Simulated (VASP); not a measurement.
# TiAu (Pm-3m) in VASP: notebook

TiAu is run at these levels: r2SCAN; tasks: single point.

Everything below comes from runs of VASP 6.6.1. Logs are shortened: lines on timing, memory, paths and dates and some standing lists are left out, and cuts for length are marked.

## Step 1: The cell of the first run

Symmetry: Pm-3m, No. 221, cubic system. The conventional cell has a = 3.244 Å, b = 3.244 Å, c = 3.244 Å, α = 90.00°, β = 90.00°, γ = 90.00°. Within 3.7 Å of Ti (site symmetry m-3m) lie 8 Au at 2.81 Å and 6 Ti at 3.24 Å. Within 3.7 Å of Au (site symmetry m-3m) lie 8 Ti at 2.81 Å and 6 Au at 3.24 Å.

## Step 2: Single point, r2SCAN

The input, POSCAR:

```
TiAu
1.0
    3.2439540465      0.0000000000      0.0000000000
    0.0000000000      3.2439540465      0.0000000000
    0.0000000000      0.0000000000      3.2439540465
Ti Au
1 1
Direct
    0.5000000000      0.5000000000      0.5000000000
    0.0000000000      0.0000000000      0.0000000000
```

The input, INCAR.step1:

```
SYSTEM = TiAu
ALGO = Normal
EDIFF = 1E-5
ENCUT = 550
GGA = PE
GGA_COMPAT = .False.
ISMEAR = -1
LASPH = .True.
LCHARG = .False.
LREAL = .False.
LWAVE = .True.
NBANDS = 18
NELM = 120
PREC = Accurate
SIGMA = 0.1
```

The input, INCAR.step2:

```
SYSTEM = TiAu
ALGO = Normal
EDIFF = 1E-6
ENCUT = 550
GGA_COMPAT = .False.
ISIF = 2
ISMEAR = -1
ISTART = 1
LASPH = .True.
LCHARG = .False.
LMIXTAU = .True.
LREAL = .False.
LWAVE = .False.
METAGGA = R2SCAN
NBANDS = 18
NELM = 120
PREC = Accurate
SIGMA = 0.1
```

The input, KPOINTS:

```
k-points
0
Gamma
  10 10 10
  0 0 0
```

Potentials or basis: VASP PAW PBE potentials, release 64 (Ti_sv, Au).

On the command line:

```console
> cat potpaw_PBE.64/Ti_sv/POTCAR potpaw_PBE.64/Au/POTCAR > POTCAR
> cp INCAR.step1 INCAR
> mpirun -np 1 vasp_std > vasp.out
> cp INCAR.step2 INCAR
> mpirun -np 1 vasp_std > vasp.out
```

OUTCAR:

```text
SYSTEM = TiAu
   EDIFF = 1E-6
   ENCUT = 550
   ISIF = 2
   ISMEAR = -1
   ISTART = 1
   LASPH = .True.
   LREAL = .False.
   METAGGA = R2SCAN
   NELM = 120
   PREC = Accurate

 ion  position               nearest neighbor table
   1  0.500  0.500  0.500-   2 2.81   2 2.81   2 2.81   2 2.81   2 2.81   2 2.81   2 2.81   2 2.81

   2  0.000  0.000  0.000-   1 2.81   1 2.81   1 2.81   1 2.81   1 2.81   1 2.81   1 2.81   1 2.81

  LATTYP: Found a simple cubic cell.
 ALAT       =     3.2439540465

  Lattice vectors:

 A1 = (   3.2439540465,   0.0000000000,   0.0000000000)
 A2 = (   0.0000000000,   3.2439540465,   0.0000000000)
 A3 = (   0.0000000000,   0.0000000000,   3.2439540465)

Analysis of symmetry for initial positions (statically):
=====================================================================
 Subroutine PRICEL returns:
 Original cell was already a primitive cell.

 Routine SETGRP: Setting up the symmetry group for a
 simple cubic supercell.

 Subroutine GETGRP returns: Found 48 space group operations
 (whereof 48 operations were pure point group operations)
 out of a pool of 48 trial point group operations.

The static configuration has the point symmetry O_h .

Analysis of symmetry for dynamics (positions and initial velocities):
=====================================================================
 Subroutine PRICEL returns:
 Original cell was already a primitive cell.

 Routine SETGRP: Setting up the symmetry group for a
 simple cubic supercell.

 Subroutine GETGRP returns: Found 48 space group operations
 (whereof 48 operations were pure point group operations)
 out of a pool of 48 trial point group operations.

The dynamic configuration has the point symmetry O_h .

 Subroutine INISYM returns: Found 48 space group operations
 (whereof 48 operations are pure point group operations),
 and found     1 'primitive' translations

----------------------------------------------------------------------------------------

                                     Primitive cell

  volume of cell :      34.1369

  direct lattice vectors                    reciprocal lattice vectors
     3.243954046  0.000000000  0.000000000     0.308265772  0.000000000  0.000000000
     0.000000000  3.243954046  0.000000000     0.000000000  0.308265772  0.000000000
     0.000000000  0.000000000  3.243954046     0.000000000  0.000000000  0.308265772

  length of vectors
     3.243954046  3.243954046  3.243954046     0.308265772  0.308265772  0.308265772

  position of ions in fractional coordinates (direct lattice)
     0.500000000  0.500000000  0.500000000
     0.000000000  0.000000000  0.000000000

  ion indices of the primitive-cell ions
   primitive index   ion index
                 1           1
                 2           2

----------------------------------------------------------------------------------------

 KPOINTS: k-points

Automatic generation of k-mesh.
 Grid dimensions read from file:
 generate k-points for:   10   10   10

 Generating k-lattice:

  Cartesian coordinates                     Fractional coordinates (reciprocal lattice)
     0.030826577  0.000000000  0.000000000     0.100000000  0.000000000  0.000000000
     0.000000000  0.030826577  0.000000000     0.000000000  0.100000000  0.000000000
     0.000000000  0.000000000  0.030826577     0.000000000  0.000000000  0.100000000

  Length of vectors
     0.030826577  0.030826577  0.030826577

  Shift w.r.t. Gamma in fractional coordinates (k-lattice)
     0.000000000  0.000000000  0.000000000

 Subroutine IBZKPT returns following result:
 ===========================================

 Found     56 irreducible k-points:

 Following reciprocal coordinates:
            Coordinates               Weight
  0.000000  0.000000  0.000000      1.000000
  0.100000  0.000000  0.000000      6.000000
  0.200000  0.000000  0.000000      6.000000
  0.300000  0.000000  0.000000      6.000000
  0.400000  0.000000  0.000000      6.000000
  0.500000  0.000000  0.000000      3.000000
[... 16 lines left out ...]
  0.200000  0.100000  0.100000     24.000000
  0.300000  0.100000  0.100000     24.000000
 [... further k-points ...]
   k-points           NKPTS =     56   k-points in BZ     NKDIM =     56   number of bands    NBANDS=     18
   number of dos      NEDOS =    301   number of ions     NIONS =      2
   total plane-waves  NPLWV =  21952
   dimension x,y,z NGX =    28 NGY =   28 NGZ =   28
   dimension x,y,z NGXF=    56 NGYF=   56 NGZF=   56
   ions per type =               1   1
   NGX,Y,Z   is equivalent  to a cutoff of  14.35, 14.35, 14.35 a.u.
   NGXF,Y,Z  is equivalent  to a cutoff of  28.70, 28.70, 28.70 a.u.
 SYSTEM =  TiAu
   PREC   = accura    normal or accurate (medium, high low for compatibility)
   ISTART =      1    job   : 0-new  1-cont  2-samecut
   ICHARG =      0    charge: 1-file 2-atom 10-const
   ISPIN  =      1    spin polarized calculation?
   LNONCOLLINEAR =      F non collinear calculations
   LSORBIT =      F    spin-orbit coupling
   LASPH  =      T    aspherical Exc in radial PAW
   ENCUT  =  550.0 eV  40.42 Ry    6.36 a.u.   6.20  6.20  6.20*2*pi/ulx,y,z
   NELM   =    120;   NELMIN=  2; NELMDL=  0     # of ELM steps
   EDIFF  = 0.1E-05   stopping-criterion for ELM
   LREAL  =      F    real-space projection
   EDIFFG = 0.1E-04   stopping-criterion for IOM
   NSW    =      0    number of steps for IOM
   IBRION =     -1    ionic relax: 0-MD 1-quasi-New 2-CG
   NFREE  =      0    steps in history (QN), initial steepest desc. (CG)
   ISIF   =      2    stress and relaxation
   ISYM   =      2    0-nonsym 1-usesym 2-fastsym
   POTIM  = 0.5000    time-step for ionic-motion
   TEBEG  =    0.0;   TEEND  =   0.0 temperature during run
   PSTRESS=    0.0 pullay stress
   NELECT =      23.0000    total number of electrons
   NUPDOWN=      -1.0000    fix difference up-down
   EMIN   =  10.00;   EMAX   =-10.00  energy-range for DOS
   EFERMI =   0.00;   METHOD = LEGACY
   ISMEAR =    -1;   SIGMA  =   0.10  broadening in eV -4-tet -1-fermi 0-gaus
   EFERMI_NEDOS =   21; number of points for ismear=-14 and -15
   IALGO  =     38    algorithm
   IMIX   =      4    mixing-type and parameters
     AMIX     =   0.40;   BMIX     =  1.00
     AMIX_MAG =   1.60;   BMIX_MAG =  1.00
  volume/ion in A,a.u.               =      17.07       115.18
  Fermi-wavevector in a.u.,A,eV,Ry     =   1.435190  2.712116 28.024879  2.059770
  Thomas-Fermi vector in A             =   2.554516
   LORBIT       =      0    0 simple, 1 ext, 2 COOP (PROOUT), +10 PAW based schemes
   METAGGA = R2SCAN    functional components
   LHFCALC =     F    Hartree Fock is set to
   AEXX    =    0.0000 exact exchange contribution
   IVDW    =     0    specifies the selected vdW correction
   LEPSILON=     F    determine dielectric tensor
   LRPA    =     F    only Hartree local field effects (RPA)
 non-spin polarized calculation
  energy-cutoff  :      550.00
  volume of cell :       34.14
 maximum number of plane-waves:      1021
 NGX is ok and might be reduce to    28
   NGX = 13   NGY = 13   NGZ = 13

 number of electron      22.9999998 magnetization

 Free energy of the ion-electron system (eV)
  ---------------------------------------------------
  ext. energy  EPLUGINS =         0.00000000
  ---------------------------------------------------
  free energy    TOTEN  =       -64.25292950 eV

  energy without entropy =      -64.14922225  energy(sigma->0) =      -64.20107588

 E-fermi :   9.4456     XC(G=0): -13.1672

 val. band max:        9.4325041029   @ k =   0.4000   0.2000   0.1000
 cond. band min:       9.4459298559   @ k =   0.3000   0.2000   0.0000
 fundamental gap:      0.0134257530
 Fermi energy:         9.4455690512

 k-point     1 :       0.0000    0.0000    0.0000
  band No.  band energies     occupation
      1     -50.4963      2.00000
      2     -25.6261      2.00000
      3     -25.6261      2.00000
      4     -25.6261      2.00000
      5       0.2340      2.00000
      6       2.7822      2.00000
[... 10 lines left out ...]
     17      16.4618      0.00000
     18      16.4618      0.00000

 k-point     2 :       0.1000    0.0000    0.0000
  band No.  band energies     occupation
      1     -50.4952      2.00000
      2     -25.6393      2.00000
      3     -25.6253      2.00000
      4     -25.6253      2.00000
      5       0.4166      2.00000
      6       2.8351      2.00000
[... 10 lines left out ...]
     17      16.9589      0.00000
     18      16.9589      0.00000

 k-point     3 :       0.2000    0.0000    0.0000
  band No.  band energies     occupation
      1     -50.4923      2.00000
      2     -25.6739      2.00000
      3     -25.6233      2.00000
      4     -25.6233      2.00000
      5       0.9307      2.00000
      6       2.9803      2.00000
[... 10 lines left out ...]
     17      18.2059      0.00000
     18      18.2059      0.00000

 k-point     4 :       0.3000    0.0000    0.0000
  band No.  band energies     occupation
      1     -50.4886      2.00000
      2     -25.7164      2.00000
      3     -25.6209      2.00000
      4     -25.6209      2.00000
      5       1.6449      2.00000
      6       3.1756      2.00000
[... 10 lines left out ...]
     17      19.8579      0.00000
     18      19.8579      0.00000

 k-point     5 :       0.4000    0.0000    0.0000
  band No.  band energies     occupation
      1     -50.4857      2.00000
      2     -25.7506      2.00000
      3     -25.6190      2.00000
      4     -25.6190      2.00000
      5       2.2685      2.00000
      6       3.3496      2.00000
[... 10 lines left out ...]
     17      21.6544      0.00000
     18      21.6544      0.00000

 k-point     6 :       0.5000    0.0000    0.0000
  band No.  band energies     occupation
      1     -50.4846      2.00000
      2     -25.7636      2.00000
      3     -25.6182      2.00000
      4     -25.6182      2.00000
      5       2.5026      2.00000
      6       3.4208      2.00000
[... 10 lines left out ...]
     17      22.8327      0.00000
     18      22.8327      0.00000

 k-point     7 :       0.1000    0.1000    0.0000
  band No.  band energies     occupation
      1     -50.4941      2.00000
      2     -25.6398      2.00000
      3     -25.6370      2.00000
      4     -25.6245      2.00000
      5       0.5957      2.00000
      6       2.9106      2.00000
[... 10 lines left out ...]
     17      16.0989      0.00000
     18      17.3783      0.00000

 k-point     8 :       0.2000    0.1000    0.0000
  band No.  band energies     occupation
      1     -50.4912      2.00000
      2     -25.6727      2.00000
      3     -25.6359      2.00000
      4     -25.6224      2.00000
      5       1.0972      2.00000
      6       3.0573      2.00000
[... 10 lines left out ...]
     17      17.1588      0.00000
     18      18.4889      0.00000
[... 229 lines left out ...]
     17      15.1606      0.00000
     18      18.2910      0.00000

 k-point    20 :       0.5000    0.4000    0.0000
  band No.  band energies     occupation
      1     -50.4754      2.00000
      2     -25.7421      2.00000
      3     -25.7283      2.00000
      4     -25.6058      2.00000
      5       2.7303      2.00000
      6       2.7388      2.00000
[... 10 lines left out ...]
     17      15.0568      0.00000
     18      17.7701      0.00000

 k-point    21 :       0.5000    0.5000    0.0000
  band No.  band energies     occupation
      1     -50.4744      2.00000
      2     -25.7398      2.00000
      3     -25.7398      2.00000
      4     -25.6045      2.00000
      5       2.6312      2.00000
      6       2.7197      2.00000
[... 10 lines left out ...]
     17      14.6347      0.00000
     18      17.3649      0.00000

 k-point    22 :       0.1000    0.1000    0.1000
  band No.  band energies     occupation
      1     -50.4930      2.00000
      2     -25.6399      2.00000
      3     -25.6363      2.00000
      4     -25.6363      2.00000
      5       0.7727      2.00000
      6       3.0159      2.00000
[... 10 lines left out ...]
     17      16.4234      0.00000
     18      16.4234      0.00000

 k-point    23 :       0.2000    0.1000    0.1000
  band No.  band energies     occupation
      1     -50.4901      2.00000
      2     -25.6716      2.00000
      3     -25.6356      2.00000
      4     -25.6343      2.00000
      5       1.2659      2.00000
      6       3.1438      2.00000
[... 10 lines left out ...]
     17      17.2544      0.00000
     18      17.5754      0.00000

 k-point    24 :       0.3000    0.1000    0.1000
  band No.  band energies     occupation
      1     -50.4866      2.00000
      2     -25.7131      2.00000
      3     -25.6321      2.00000
      4     -25.6318      2.00000
      5       1.9358      2.00000
      6       3.3162      2.00000
[... 10 lines left out ...]
     17      18.3864      0.00000
     18      19.0399      0.00000

 [... further k-points ...]

------------------------ aborting loop because EDIFF is reached ----------------------------------------

  FORCE on cell =-STRESS in cart. coord.  units (eV):
  Direction    XX          YY          ZZ          XY          YZ          ZX
  --------------------------------------------------------------------------------------
  -------------------------------------------------------------------------------------
  Total        0.0622556      0.0622556      0.0622556      0.0000000      0.0000000      0.0000000
  in kB        2.9218992      2.9218992      2.9218992      0.0000000      0.0000000      0.0000000
  external PRESSURE =       2.9218992 kB  Pullay stress =       0.0000000 kB

 VOLUME and BASIS-vectors are now :
 -----------------------------------------------------------------------------
  energy-cutoff  :      550.00
  volume of cell :       34.14
      direct lattice vectors                 reciprocal lattice vectors
     3.243954046  0.000000000  0.000000000     0.308265772  0.000000000  0.000000000
     0.000000000  3.243954046  0.000000000     0.000000000  0.308265772  0.000000000
     0.000000000  0.000000000  3.243954046     0.000000000  0.000000000  0.308265772

 POSITION                                       TOTAL-FORCE (eV/Angst)
 -----------------------------------------------------------------------------------
      1.62198      1.62198      1.62198         0.000000      0.000000      0.000000
      0.00000      0.00000      0.00000         0.000000      0.000000      0.000000
 -----------------------------------------------------------------------------------
    total drift:                                0.000000      0.000000      0.000000

  FREE ENERGIE OF THE ION-ELECTRON SYSTEM (eV)
  ---------------------------------------------------
  free  energy   TOTEN  =       -64.2529295040 eV

  energy  without entropy=      -64.1492222509  energy(sigma->0) =      -64.20107588
```

It took 4.6 min on 1 thread of Intel Xeon 8259CL, shared host; peak memory 0.19 GiB.

Results:

- Free energy: -64.2529 eV
- Pressure: 0.3 GPa
- Band gap on the k mesh: zero (an odd number of electrons rules out a gap without spin polarisation)

Levels at points of the mesh, in eV from the Fermi level:
```tsv
k point	band 9	band 10	band 11	band 12	band 13	band 14	band 15	band 16
(0.00, 0.00, 0.00)	-4.65	-4.65	0.32	0.32	2.07	2.07	2.07	7.02
(0.50, 0.00, 0.00)	-4.36	-4.09	-2.62	-0.78	0.30	0.30	1.54	2.75
(0.50, 0.50, 0.00)	-3.60	-2.21	-0.47	-0.47	0.77	2.04	2.04	2.27
(0.50, 0.50, 0.50)	-3.56	-2.02	-2.02	-2.02	2.33	2.33	2.45	7.75
```

Caveat: the PAW data sets were made with another functional, which shifts forces and pressure a little; spin-orbit coupling is left out, which moves the levels of the heavy elements.

[end of part 1 of 2]
